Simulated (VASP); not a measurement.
# TePb2S (P1) in VASP: a series of runs, part 2 of 2

VASP 6.6.1. Earlier steps stand in the parts before.

### 4 Single point, PBEsol

The input, INCAR:

```
PREC = Accurate
ENCUT = 500
EDIFF = 1E-6
ISMEAR = 0
SIGMA = 0.01
LREAL = F
LASPH = T
NELM = 120
ALGO = Normal
ISIF = 2
LWAVE = F
LCHARG = T
GGA = PS
LELF = T
LVHAR = T
NBANDS = 28
GGA_COMPAT = F
```

The input, KPOINTS:

```
Automatic mesh
0
Gamma
  3 3 3
```

The input, POSCAR:

```
TePb2S
1.0
    2.2219760000      1.2828580000      7.2598920000
   -2.2219760000      1.2828580000      7.2598920000
    0.0000000000     -2.5657170000      7.2598920000
Te Pb S
1 2 1
Direct
    0.5012303983      0.5032316209      0.4962525354
    0.7394254361      0.7409873476      0.7452876068
    0.2604922070      0.2568435659      0.2568902137
   -0.0043647534      0.0011565943      0.0008400689
```

Potentials or basis: VASP PAW PBE potentials, release 64 (Te, Pb_d, S).

On the command line:

```
> cat potpaw_PBE.64/Te/POTCAR potpaw_PBE.64/Pb_d/POTCAR potpaw_PBE.64/S/POTCAR > POTCAR
> mpirun -np 1 vasp_std > vasp.out
```

OUTCAR:

```text
PREC = Accurate
   ENCUT = 500
   EDIFF = 1E-6
   ISMEAR = 0
   LREAL = F
   LASPH = T
   NELM = 120
   ISIF = 2
   GGA = PS

 ion  position               nearest neighbor table
   1  0.501  0.503  0.496-   2 3.23   3 3.23   3 3.25   3 3.25   2 3.26   2 3.26
   2  0.739  0.741  0.745-   4 3.04   4 3.06   4 3.06   1 3.23   1 3.26   1 3.26
   3  0.260  0.257  0.257-   4 3.02   4 3.04   4 3.05   1 3.23   1 3.25   1 3.25
   4  0.996  0.001  0.001-   3 3.02   2 3.04   3 3.04   3 3.05   2 3.06   2 3.06

  LATTYP: Found a trigonal (rhomboedric) cell.
 ALAT       =     7.6999307688
 COS(alpha) =     0.8334536641

  Lattice vectors:

 A1 = (   2.2219760000,   1.2828580000,   7.2598920000)
 A2 = (  -2.2219760000,   1.2828580000,   7.2598920000)
 A3 = (   0.0000000000,  -2.5657170000,   7.2598920000)

Analysis of symmetry for initial positions (statically):
=====================================================================
 Subroutine PRICEL returns:
 Original cell was already a primitive cell.

 Routine SETGRP: Setting up the symmetry group for a
[... 158 lines left out ...]

  energy without entropy =      -17.55111761  energy(sigma->0) =      -17.55111761

 E-fermi :   5.0659     XC(G=0):  -9.4941

 val. band max:        5.0231505289   @ k =   0.0000   0.0000   0.0000
 cond. band min:       5.6997943807   @ k =   0.0000   0.0000   0.0000
 fundamental gap:      0.6766438518
 Fermi energy:         5.0658876406

 k-point     1 :       0.0000    0.0000    0.0000
  band No.  band energies     occupation
      1     -11.5960      2.00000
      2     -11.5957      2.00000
      3     -11.5805      2.00000
      4     -11.5798      2.00000
      5     -11.5792      2.00000
      6     -11.5662      2.00000
[... 423 lines left out ...]
     27      10.0127      0.00000
     28      12.5018      0.00000

------------------------ aborting loop because EDIFF is reached ----------------------------------------

  FORCE on cell =-STRESS in cart. coord.  units (eV):
  Direction    XX          YY          ZZ          XY          YZ          ZX
  --------------------------------------------------------------------------------------
  -------------------------------------------------------------------------------------
  Total       -1.8889922     -1.8491368     -2.4178323     -0.0135946     -0.0155712     -0.0078955
  in kB      -24.3748114    -23.8605338    -31.1987565     -0.1754189     -0.2009242     -0.1018805
  external PRESSURE =     -26.4780339 kB  Pullay stress =       0.0000000 kB

 VOLUME and BASIS-vectors are now :
 -----------------------------------------------------------------------------
  energy-cutoff  :      500.00
  volume of cell :      124.17
      direct lattice vectors                 reciprocal lattice vectors
     2.221976000  1.282858000  7.259892000     0.225024933  0.129918216  0.045914371
    -2.221976000  1.282858000  7.259892000    -0.225024933  0.129918216  0.045914371
     0.000000000 -2.565717000  7.259892000     0.000000000 -0.259836433  0.045914353

 POSITION                                       TOTAL-FORCE (eV/Angst)
 -----------------------------------------------------------------------------------
     -0.00445      0.01534     10.89503        -0.012691     -0.046794     -0.058610
     -0.00347     -0.01304     16.15834         0.016746      0.020832      0.011151
      0.00811      0.00456      5.62080        -0.007076     -0.013719      0.009203
      2.20971      1.27659      7.24270         0.003020      0.039681      0.038256
 -----------------------------------------------------------------------------------
    total drift:                               -0.000032      0.000010     -0.000279

  FREE ENERGIE OF THE ION-ELECTRON SYSTEM (eV)
  ---------------------------------------------------
  free  energy   TOTEN  =       -17.5511176073 eV

  energy  without entropy=      -17.5511176073  energy(sigma->0) =      -17.55111761
```

stdout:

```text
POSCAR found type information on POSCAR TePbS
 POSCAR found :  3 types and       4 ions
 scaLAPACK will be used
 -----------------------------------------------------------------------------
|                                                                             |
|                                                                             |
|     You enforced a specific xc type in the INCAR file but a different       |
|     I HOPE YOU KNOW WHAT YOU ARE DOING!                                     |
|                                                                             |
 -----------------------------------------------------------------------------

 LDA part: xc-table for (Slater+PW92), standard interpolation
 POSCAR, INCAR and KPOINTS ok, starting setup
 FFT: planning ... GRIDC
 FFT: planning ... GRID_SOFT
 FFT: planning ... GRID
 WAVECAR not read
 entering main loop
```

It took 2.2 min on 1 thread of Intel Xeon 8481C, shared host; peak memory 0.42 GiB.

Results:

* Free energy: -17.5511 eV
* Pressure: -2.6 GPa
* Largest force: 0.076 eV/Å
* Band gap on the k mesh: 0.68 eV

Forces on the atoms (eV/Å):
```
Te  -0.013 -0.047 -0.059
Pb   0.017  0.021  0.011
Pb  -0.007 -0.014  0.009
S    0.003  0.040  0.038
```

Stress tensor (GPa, compression positive):
```
-2.44 -0.02 -0.01
-0.02 -2.39 -0.02
-0.01 -0.02 -3.12
```

Levels at points of the mesh, in eV from the valence-band top:
| k point | band 16 | band 17 | band 18 | band 19 | band 20 | band 21 | band 22 | band 23 | band 24 | band 25 |
| --- | --- | --- | --- | --- | --- | --- | --- | --- | --- | --- |
| (0.00, 0.00, 0.00) | -1.87 | -1.51 | -0.63 | -0.60 | 0.00 | 0.68 | 1.66 | 1.66 | 4.51 | 4.51 |

Caveat: the k points lie up to 0.55 Å⁻¹ apart; the PAW data sets were made with another functional, which shifts forces and pressure a little; spin-orbit coupling is left out, which moves the levels of the heavy elements.

### 5 Single point, PBEsol

The input, INCAR:

```
SYSTEM = TePb2S
ALGO = Normal
EDIFF = 1E-6
ENCUT = 500
GGA = PS
GGA_COMPAT = .FALSE.
ISIF = 2
ISMEAR = 0
LASPH = .TRUE.
LCHARG = .TRUE.
LELF = .TRUE.
LREAL = .FALSE.
LVHAR = .TRUE.
LWAVE = .FALSE.
NBANDS = 28
NELM = 120
PREC = Accurate
SIGMA = 0.01
```

The input, KPOINTS:

```
k-points
0
G
  3 3 3
  0 0 0
```

The input, POSCAR:

```
TePb2S
1.0
    2.2219760000      1.2828580000      7.2598920000
   -2.2219760000      1.2828580000      7.2598920000
    0.0000000000     -2.5657170000      7.2598920000
Te Pb S
1 2 1
Direct
    0.5014265585      0.5037657484      0.4956351205
    0.7390479148      0.7408666076      0.7458815844
    0.2608579402      0.2566025968      0.2566588215
   -0.0050692847      0.0013684398      0.0009540658
```

On the command line:

```
> cat potpaw_PBE.64/Te/POTCAR potpaw_PBE.64/Pb_d/POTCAR potpaw_PBE.64/S/POTCAR > POTCAR
> mpirun -np 1 vasp_std > vasp.out
```

It took 1.8 min on 1 thread of Intel Xeon 8481C, shared host; peak memory 0.42 GiB.

The run converged. Its results:

| Property | Result |
| --- | --- |
| Free energy | -17.5507 eV |
| Pressure | -2.6 GPa |
| Largest force | 0.088 eV/Å |
| Band gap on the k mesh | 0.68 eV |

Forces on the atoms (eV/Å):
```
Te  -0.015 -0.055 -0.068
Pb   0.020  0.024  0.008
Pb  -0.009 -0.016  0.016
S    0.004  0.046  0.044
```

Stress tensor (GPa, compression positive):
```
-2.44 -0.02 -0.01
-0.02 -2.38 -0.02
-0.01 -0.02 -3.11
```

Levels at points of the mesh, in eV from the valence-band top:
```csv
k point,band 16,band 17,band 18,band 19,band 20,band 21,band 22,band 23,band 24,band 25
"(0.00, 0.00, 0.00)",-1.86,-1.51,-0.64,-0.60,0.00,0.68,1.66,1.67,4.51,4.51
```

Caveat: the k points lie up to 0.55 Å⁻¹ apart; the PAW data sets were made with another functional, which shifts forces and pressure a little; spin-orbit coupling is left out, which moves the levels of the heavy elements.

### 6 The runs side by side

```tsv
cell	gap on the mesh (eV)	pressure (GPa)	largest force (eV/Å)
as given, atomic positions A	0.68	-2.7	0.06
as given, atomic positions B	0.68	-2.7	0.03
as given, atomic positions C	0.68	-2.6	0.08
as given, atomic positions D	0.68	-2.6	0.09
```

Alike in all rows: task single point; level PBEsol; potentials or basis VASP PAW PBE potentials, release 64 (Te, Pb_d, S); no spin polarisation; k mesh 3 × 3 × 3; cutoff (eV) 500; smearing gaussian 0.01 eV.

Caveats: all runs use coarse meshes; the PAW data sets were made with another functional, which shifts forces and pressure a little; spin-orbit coupling is left out, which moves the levels of the heavy elements.

Absolute energies hang on the potentials; compare differences alone.
